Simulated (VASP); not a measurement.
## The (1 0 0) face of CaBr2: relaxation and electronic structure

Wanted: how the (1 0 0) face of CaBr2 relaxes, and what it costs to take an electron out. The start is a cell from a database of measured crystal structures.

Program: VASP 6.6.1. Level of theory: PBEsol with D3(BJ); plane waves and PAW (Br, Ca_pv). Results are calculated unless marked as measured.

The database entry behind the starting cell differs from later determinations by our own check (inner coordinates taken from another compound), so it need not match the best structure at ambient conditions.

### 1. Starting point

Symmetry: Pnnm, No. 58, orthorhombic system. The conventional cell has a = 6.584 Å, b = 6.871 Å, c = 4.342 Å, α = 90.00°, β = 90.00°, γ = 90.00°. Nearest to Br lie 3 Ca at 2.87 to 2.89 Å. Ca has 6 Br at 2.87 to 2.89 Å nearest. Farther neighbours and most contacts between anions are not listed.

Structure file:

```cif
data_structure
_symmetry_space_group_name_H-M 'P 1'
_symmetry_Int_Tables_number 1
_cell_length_a 6.5840
_cell_length_b 6.8710
_cell_length_c 4.3420
_cell_angle_alpha 90.000
_cell_angle_beta 90.000
_cell_angle_gamma 90.000
_cell_volume 196.43
loop_
_atom_site_label
_atom_site_type_symbol
_atom_site_fract_x
_atom_site_fract_y
_atom_site_fract_z
_atom_site_occupancy
Br1 Br 0.22500 0.82500 0.50000 1
Br2 Br 0.77500 0.17500 0.50000 1
Br3 Br 0.72500 0.67500 0.00000 1
Br4 Br 0.27500 0.32500 0.00000 1
Ca5 Ca 0.50000 0.50000 0.50000 1
Ca6 Ca 0.00000 0.00000 0.00000 1
```

### 2. The bulk reference

The surface energy counts from the bulk crystal, run with the slab's cutoff and functional on a dense mesh.

File INCAR:

```
SYSTEM = CaBr2
PREC = Normal
ENCUT = 300
EDIFF = 1E-05
NELM = 120
ISMEAR = 0
SIGMA = 0.05
LREAL = .FALSE.
ALGO = Fast
GGA = PS
IVDW = 12
NBANDS = 28
LORBIT = 11
LWAVE = .FALSE.
LCHARG = .FALSE.
KPAR = 4
```

File POSCAR:

```
CaBr2
1.0
    6.5840000000      0.0000000000      0.0000000000
    0.0000000000      6.8710000000      0.0000000000
    0.0000000000      0.0000000000      4.3420000000
Br Ca
4 2
Direct
    0.2250000000      0.8250000000      0.5000000000
    0.7750000000      0.1750000000      0.5000000000
    0.7250000000      0.6750000000      0.0000000000
    0.2750000000      0.3250000000      0.0000000000
    0.5000000000      0.5000000000      0.5000000000
    0.0000000000      0.0000000000      0.0000000000
```

File KPOINTS:

```
Automatic mesh
0
Gamma
5 5 8
0 0 0
```

Potentials, in the order of the species: Br and Ca_pv (PBE family, release 64).

Command:

```
> mpirun -np 4 vasp_std
```

The program printed:

```text
[banner, memory and clock lines left out]
running    4 mpi-ranks, on    1 nodes
 distrk:  each k-point on    1 cores,    4 groups
 distr:  one band on    1 cores,    1 groups

 POSCAR found type information on POSCAR BrCa
 POSCAR found :  2 types and       6 ions
|                                                                             |
|               ----> ADVICE to this user running VASP <----                  |
|                                                                             |
|     You enforced a specific xc type in the INCAR file but a different       |
|     [... a line on the potential file left out ...]
|     I HOPE YOU KNOW WHAT YOU ARE DOING!                                     |
|                                                                             |

 LDA part: xc-table for (Slater+PW92), standard interpolation
 POSCAR, INCAR and KPOINTS ok, starting setup
 FFT: planning ... GRIDC
 FFT: planning ... GRID_SOFT
 FFT: planning ... GRID
 WAVECAR not read
 entering main loop
       N       E                     dE             d eps       ncg     rms          rms(c)
DAV:   1     0.447113792305E+03    0.44711E+03   -0.11941E+04  2896   0.134E+03
DAV:   2     0.852656445234E+02   -0.36185E+03   -0.35304E+03  2620   0.422E+02
DAV:   3    -0.160962904941E+02   -0.10136E+03   -0.97234E+02  3404   0.167E+02
DAV:   4    -0.236503296102E+02   -0.75540E+01   -0.75349E+01  3116   0.531E+01
DAV:   5    -0.239632052261E+02   -0.31288E+00   -0.31273E+00  4216   0.117E+01    0.349E+00
RMM:   6    -0.237965725620E+02    0.16663E+00   -0.44809E-01  4043   0.304E+00    0.210E+00
RMM:   7    -0.238190525778E+02   -0.22480E-01   -0.43094E-01  4074   0.296E+00    0.813E-01
RMM:   8    -0.238270274739E+02   -0.79749E-02   -0.38372E-02  3888   0.169E+00    0.141E-01
RMM:   9    -0.238274728953E+02   -0.44542E-03   -0.10989E-02  4129   0.697E-01    0.557E-02
RMM:  10    -0.238278622894E+02   -0.38939E-03   -0.22492E-03  4541   0.291E-01    0.284E-02
RMM:  11    -0.238279536881E+02   -0.91399E-04   -0.71350E-04  4597   0.140E-01    0.145E-02
WARNING in EDDRMM: call to ZHEGV failed, returncode =   6  3     15
RMM:  12    -0.238279711242E+02   -0.17436E-04   -0.17910E-04  3955   0.667E-02    0.566E-03
RMM:  13    -0.238279761511E+02   -0.50269E-05   -0.64297E-05  3012   0.454E-02
   1 F= -.25171004E+02 E0= -.25171004E+02  d E =-.363189E-12
```

It took 48 s on 4 MPI ranks of AMD EPYC 7R43, shared host; peak memory 0.71 GiB.

Lines that name or quote the potential files are left out of all logs, and their timing lines are given in words.

From OUTCAR (step 2):

```text
ion  position               nearest neighbor table
   1  0.225  0.825  0.500-   5 2.87   6 2.89   6 2.89
   2  0.775  0.175  0.500-   5 2.87   6 2.89   6 2.89
   3  0.725  0.675  0.000-   6 2.87   5 2.89   5 2.89
   4  0.275  0.325  0.000-   6 2.87   5 2.89   5 2.89
   5  0.500  0.500  0.500-   1 2.87   2 2.87   3 2.89   4 2.89   3 2.89   4 2.89
   6  0.000  0.000  0.000-   3 2.87   4 2.87   1 2.89   2 2.89   1 2.89   2 2.89

  LATTYP: Found a simple orthorhombic cell.
 ALAT       =     4.3420000000
 B/A-ratio  =     1.5163519116
 C/A-ratio  =     1.5824504836

 Subroutine GETGRP returns: Found  8 space group operations
 (whereof  4 operations were pure point group operations)

The static configuration has the point symmetry C_2h.
 The point group associated with its full space group is D_2h.

 Found     45 irreducible k-points:

   k-points           NKPTS =     45   k-points in BZ     NKDIM =     45   number of bands    NBANDS=     28

   dimension x,y,z NGX =    28 NGY =   30 NGZ =   18
   dimension x,y,z NGXF=    56 NGYF=   60 NGZF=   36

   ENCUT  =  300.0 eV  22.05 Ry    4.70 a.u.   9.30  9.70  6.13*2*pi/ulx,y,z

   NELECT =      44.0000    total number of electrons

 k-points in reciprocal lattice and weights: Automatic mesh
   0.00000000  0.00000000  0.00000000       0.005
   0.20000000  0.00000000  0.00000000       0.010
   0.40000000  0.00000000  0.00000000       0.010
   0.00000000  0.20000000  0.00000000       0.010
   0.20000000  0.20000000  0.00000000       0.020
   0.40000000  0.20000000  0.00000000       0.020
   0.00000000  0.40000000  0.00000000       0.010
   0.20000000  0.40000000  0.00000000       0.020
   0.40000000  0.40000000  0.00000000       0.020
[...]
0.20000000  0.40000000  0.50000000       0.020
   0.40000000  0.40000000  0.50000000       0.020

 average (electrostatic) potential at core
       1 -64.0904       2 -64.0904       3 -64.0904       4 -64.0904       5 -49.2358
       6 -49.2358

 E-fermi :  -0.1506

 k-point     1 :       0.0000    0.0000    0.0000
  band No.  band energies     occupation
    ...
     18      -1.5463      2.00000
     19      -0.7732      2.00000
     20      -0.5235      2.00000
     21      -0.4829      2.00000
     22      -0.3731      2.00000
     23       4.0718      0.00000
     24       4.1656      0.00000
     25       4.5829      0.00000
     26       5.0076      0.00000
     27       5.0703      0.00000
    ...

 k-point     2 :       0.2000    0.0000    0.0000
  band No.  band energies     occupation
    ...
     18      -1.4308      2.00000
     19      -0.8414      2.00000
     20      -0.7920      2.00000
     21      -0.5723      2.00000
     22      -0.3948      2.00000
     23       4.1934      0.00000
     24       4.4436      0.00000
     25       4.7440      0.00000
     26       5.0799      0.00000
     27       5.1880      0.00000
    ...

 k-point     3 :       0.4000    0.0000    0.0000
  band No.  band energies     occupation
    ...
     18      -1.4086      2.00000
     19      -1.2337      2.00000
     20      -1.0165      2.00000
     21      -0.6052      2.00000
     22      -0.4976      2.00000
     23       4.4440      0.00000
     24       4.5760      0.00000
     25       5.2045      0.00000
     26       5.3106      0.00000
     27       5.4095      0.00000
    ...

 Edisp (eV)   -1.34303

  Total      -1.79151    -1.71422    -2.09114     0.00000     0.00000     0.00000
  in kB     -14.61273   -13.98223   -17.05664     0.00000     0.00000     0.00000
  external pressure =      -15.22 kB  Pullay stress =        0.00 kB

  energy-cutoff  :      300.00
  volume of cell :      196.43
      direct lattice vectors                 reciprocal lattice vectors
     6.584000000  0.000000000  0.000000000     0.151883354  0.000000000  0.000000000
     0.000000000  6.871000000  0.000000000     0.000000000  0.145539223  0.000000000
     0.000000000  0.000000000  4.342000000     0.000000000  0.000000000  0.230308614

 POSITION                                       TOTAL-FORCE (eV/Angst)
 -----------------------------------------------------------------------------------
      1.48140      5.66858      2.17100        -0.051480      0.068640      0.000000
      5.10260      1.20242      2.17100         0.051480     -0.068640      0.000000
      4.77340      4.63792      0.00000        -0.051480     -0.068640      0.000000
      1.81060      2.23308      0.00000         0.051480      0.068640      0.000000
      3.29200      3.43550      2.17100        -0.000000      0.000000      0.000000
      0.00000      0.00000      0.00000        -0.000000      0.000000      0.000000
 -----------------------------------------------------------------------------------
    total drift:                                0.000000      0.000000      0.000000

  FREE ENERGIE OF THE ION-ELECTRON SYSTEM (eV)
  ---------------------------------------------------
  free  energy   TOTEN  =       -25.1710036250 eV

  energy  without entropy=      -25.1710036250  energy(sigma->0) =      -25.17100363

 total charge
# of ion       s       p       d       tot
------------------------------------------
    1        1.593   3.289   0.004   4.886
    2        1.593   3.289   0.004   4.886
    3        1.593   3.289   0.004   4.886
    4        1.593   3.289   0.004   4.886
    5        0.183   6.159   0.443   6.785
    6        0.183   6.159   0.443   6.785
--------------------------------------------------
tot          6.738  25.475   0.903  33.115

[... 3 further parts left out ...]
```

The gap is read on the k-mesh alone, so it is an upper bound where the band edges lie off the mesh. The PAW data sets were made with PBE, which is usual practice but a small mismatch for other functionals.

This step gave:

```
electronic cycles                               : 13
electrons                                       : 44
free energy (TOTEN)                             : -25.17 eV
Fermi energy                                    : -0.1506 eV
labelled metallic, from the levels on this mesh : no
gap on the k-mesh                               : 4.445 eV
least direct gap on the k-mesh                  : 4.445 eV
```

Force by atom:

```
atom  x (eV/Å)  y (eV/Å)  z (eV/Å)    size
 Br1   -0.0515    0.0686    0.0000  0.0858
 Br2    0.0515   -0.0686    0.0000  0.0858
 Br3   -0.0515   -0.0686    0.0000  0.0858
 Br4    0.0515    0.0686    0.0000  0.0858
 Ca5    0.0000    0.0000    0.0000  0.0000
 Ca6    0.0000    0.0000    0.0000  0.0000
```

Energy at zero smearing: -25.17100 eV.

### 3. Relaxing the slab

System of this step: CaBr2. The cell holds 12 atoms: 8 Br and 4 Ca. Its edges and angles: a = 4.342 Å, b = 6.871 Å, c = 27.839 Å, α = 90.0°, β = 90.0°, γ = 90.0°. It derives from CaBr2. The (1 0 0) slab of CaBr2, cut from the database cell. Vacuum lies along c.

The free atoms relax, while those held by selective dynamics keep their cut positions.

Changes to INCAR since step 2:

```diff
@@ -11,3 +11,3 @@
 IVDW = 12
-NBANDS = 28
+NBANDS = 56
 LORBIT = 11
@@ -15,2 +15,11 @@
 LCHARG = .FALSE.
-KPAR = 4
+NCORE = 4
+IBRION = 2
+NSW = 40
+ISIF = 2
+EDIFFG = -0.03
+POTIM = 0.4
+MAXMIX = 40
+IDIPOL = 3
+LDIPOL = .TRUE.
+DIPOL = 0.5 0.5 0.5
```

File POSCAR:

```
CaBr2
1.0
    4.3420000000      0.0000000000      0.0000000000
    0.0000000000      6.8710000000      0.0000000000
    0.0000000000      0.0000000000     27.8388000000
Br Ca
8 4
Selective dynamics
Direct
    0.5000000000      0.1750000000      0.2694081600  F F F
    0.5000000000      0.8250000000      0.3758351700  F F F
    0.0000000000      0.3250000000      0.3876603900  F F F
    0.0000000000      0.6750000000      0.4940873900  F F F
    0.5000000000      0.1750000000      0.5059126100  T T T
    0.5000000000      0.8250000000      0.6123396100  T T T
    0.0000000000      0.3250000000      0.6241648300  T T T
    0.0000000000      0.6750000000      0.7305918400  T T T
    0.0000000000      0.0000000000      0.3226216600  F F F
    0.5000000000      0.5000000000      0.4408738900  F F F
    0.0000000000      0.0000000000      0.5591261100  T T T
    0.5000000000      0.5000000000      0.6773783400  T T T
```

File KPOINTS:

```
Automatic mesh
0
Gamma
4 3 1
0 0 0
```

Command:

```
> mpirun -np 4 vasp_std
```

The program printed:

```text
[banner, memory and clock lines left out]
running    4 mpi-ranks, on    1 nodes
[...]
[... a notice as in an earlier step ...]

 LDA part: xc-table for (Slater+PW92), standard interpolation
 POSCAR, INCAR and KPOINTS ok, starting setup
[...]
entering main loop
       N       E                     dE             d eps       ncg     rms          rms(c)
DAV:   1     0.944699435562E+03    0.94470E+03   -0.23386E+04   832   0.104E+03
DAV:   2     0.204176423816E+03   -0.74052E+03   -0.72163E+03   712   0.341E+02
DAV:   3    -0.260468929753E+02   -0.23022E+03   -0.22616E+03   984   0.164E+02
DAV:   4    -0.468818847633E+02   -0.20835E+02   -0.20801E+02   944   0.582E+01
[...]
RMM:  17    -0.466311168470E+02   -0.19538E-04   -0.16173E-05   502   0.239E-02    0.284E-03
RMM:  18    -0.466311365967E+02   -0.19750E-04   -0.12818E-05   523   0.247E-02    0.279E-03
RMM:  19    -0.466311464112E+02   -0.98146E-05   -0.20571E-05   565   0.272E-02
   1 F= -.48700417E+02 E0= -.48700417E+02  d E =-.487004E+02
[... from here on, the cycles between the ionic steps are left out ...]
   2 F= -.48725648E+02 E0= -.48725648E+02  d E =-.252305E-01
[...]
WARNING in EDDRMM: call to ZHEGV failed, returncode =   6  3     42
   4 F= -.48765357E+02 E0= -.48765357E+02  d E =-.763683E-02
[...]
WARNING in EDDRMM: call to ZHEGV failed, returncode =   6  3     36
   7 F= -.48785689E+02 E0= -.48785689E+02  d E =-.890031E-02
  10 F= -.48793608E+02 E0= -.48793608E+02  d E =-.791949E-02
[...]
WARNING in EDDRMM: call to ZHEGV failed, returncode =   6  3     31
[...]
WARNING in EDDRMM: call to ZHEGV failed, returncode =   6  3     23
  13 F= -.48796255E+02 E0= -.48796255E+02  d E =-.100769E-02
  16 F= -.48801237E+02 E0= -.48801237E+02  d E =-.682105E-03
  19 F= -.48802398E+02 E0= -.48802398E+02  d E =-.184317E-02
  22 F= -.48803008E+02 E0= -.48803008E+02  d E =-.603014E-03
  25 F= -.48804009E+02 E0= -.48804009E+02  d E =-.273880E-03
  28 F= -.48806494E+02 E0= -.48806494E+02  d E =-.275913E-02
[...]
WARNING in EDDRMM: call to ZHEGV failed, returncode =   8  4     41
[...]
WARNING in EDDRMM: call to ZHEGV failed, returncode =   8  4     40
  31 F= -.48807065E+02 E0= -.48807065E+02  d E =-.570777E-03
[...]
WARNING in EDDRMM: call to ZHEGV failed, returncode =   6  3     38
  34 F= -.48809132E+02 E0= -.48809132E+02  d E =-.263754E-02
[...]
WARNING in EDDRMM: call to ZHEGV failed, returncode =   8  4     37
  37 F= -.48813988E+02 E0= -.48813988E+02  d E =-.314632E-02
  39 F= -.48816559E+02 E0= -.48816559E+02  d E =-.257083E-02
  40 F= -.48816569E+02 E0= -.48816569E+02  d E =-.258060E-02
[...]
opt :   8.5471  next Energy=   -48.816580 (dE=-0.259E-02)
```

Run time: 37 min. Hardware: 4 MPI ranks; peak memory 0.59 GiB.

OUTCAR, selected parts (step 3):

```text
 Edisp (eV)   -2.11466

 dipolmoment           0.000000      0.000000      0.001664 electrons x Angstroem

 k-point     1 :       0.0000    0.0000    0.0000
  band No.  band energies     occupation
    ...
     40      -4.2048      2.00000
     41      -4.1696      2.00000
     42      -4.1384      2.00000
     43      -4.0979      2.00000
     44      -3.8685      2.00000
     45       0.4255      0.00000
     46       0.4753      0.00000
     47       0.7604      0.00000
     48       0.8420      0.00000
     49       1.0548      0.00000
    ...

 Edisp (eV)   -2.11467

  Total      -4.90324    -1.96761    -1.15362     0.00000     0.04709     0.00000
  in kB      -9.45875    -3.79568    -2.22542     0.00000     0.09084     0.00000
  external pressure =       -5.16 kB  Pullay stress =        0.00 kB

 POSITION                                       TOTAL-FORCE (eV/Angst)
 -----------------------------------------------------------------------------------
      2.17100      1.20242      7.50000         0.000000     -0.451583      0.392816
      2.17100      5.66858     10.46280         0.000000     -0.073022     -0.048035
      0.00000      2.23308     10.79200         0.000000      0.084004      0.058112
      0.00000      4.63792     13.75480         0.000000     -0.158425     -0.088858
      2.17100      1.06766     13.83465         0.000000      0.018460     -0.009499
      2.17100      5.96788     16.99177         0.000000      0.015478      0.012678
      0.00000      2.43513     16.97820         0.000000     -0.000538     -0.013213
      0.00000      4.25490     20.12618         0.000000      0.024255      0.057605
      0.00000      0.00000      8.98140         0.000000      0.568818     -0.214577
      2.17100      3.43550     12.27340         0.000000      0.025782     -0.100060
      0.00000      0.08974     15.39831         0.000000     -0.006153     -0.010801
      2.17100      3.60923     18.52827         0.000000     -0.047076     -0.036168
 -----------------------------------------------------------------------------------
    total drift:                                0.000000     -0.003552     -0.005035

  FREE ENERGIE OF THE ION-ELECTRON SYSTEM (eV)
  ---------------------------------------------------
  free  energy   TOTEN  =       -48.8165686688 eV

  energy  without entropy=      -48.8165686688  energy(sigma->0) =      -48.81656867

 vacuum level on the upper side and lower side of the slab         3.376         3.361

[... 19 further parts left out ...]
[key lines of the parts left out:]
E-fermi :  -3.5411
```

Step by step (22 of 40):

```
step  energy less that of the first step (eV)  largest force (eV/Å)
   1                                   0.0000                0.6024
   3                                  -0.0573                0.3332
   5                                  -0.0764                0.2039
   7                                  -0.0853                0.1697
   8                                  -0.0895                0.1077
  10                                  -0.0932                0.0807
  12                                  -0.0948                0.0476
  14                                  -0.0982                0.0386
  16                                  -0.1008                0.0740
  18                                  -0.1020                0.0438
  20                                  -0.1020                0.0420
  21                                  -0.1023                0.0369
  23                                  -0.1029                0.0336
  25                                  -0.1036                0.0537
  27                                  -0.1054                0.0496
  29                                  -0.1063                0.1114
  31                                  -0.1066                0.1066
  33                                  -0.1076                0.1038
  34                                  -0.1087                0.0969
  36                                  -0.1117                0.0753
  38                                  -0.1149                0.0546
  40                                  -0.1162                0.0625
```

The atoms that moved most (Å):

```
atom     dx      dy      dz  length
 Br7  0.000   0.202  -0.398   0.446
 Br8  0.000  -0.383  -0.213   0.438
Ca12  0.000   0.174  -0.329   0.372
 Br6  0.000   0.299  -0.055   0.304
 Br5  0.000  -0.135  -0.249   0.283
Ca11  0.000   0.090  -0.167   0.190
```

The relaxed structure:

```
Br Ca
1.0
     4.34200    0.00000    0.00000
     0.00000    6.87100    0.00000
     0.00000    0.00000   27.83880
Br Ca
8 4
Direct
  0.50000 0.17500 0.26941
  0.50000 0.82500 0.37584
  0.00000 0.32500 0.38766
  0.00000 0.67500 0.49409
  0.50000 0.15539 0.49696
  0.50000 0.86856 0.61036
  0.00000 0.35441 0.60988
  0.00000 0.61925 0.72295
  0.00000 0.00000 0.32262
  0.50000 0.50000 0.44087
  0.00000 0.01306 0.55312
  0.50000 0.52529 0.66556
```

The run used up its steps with a largest force of 0.06 eV/Å at its last finished step, so it is continued.

(Continued in part 2 of 4.)

[Lines on the potential files, build, host, timing and source positions are cut from VASP's logs without a mark.]

[Logs are printed without paths, hosts, clocks, repeated set-up lines and the standing remarks that a program may print on its own settings, such as how far it seeks lower states.]

[Hosts, paths, dates, database ids (printed as entryN), source tags and the programs' standing remarks are cut or masked in the printed files.]

[In band tables of VASP the shares of atoms and orbitals are scaled to a sum of 1 inside the atoms' spheres.]

[Runs that stopped without an error message from VASP are left out.]
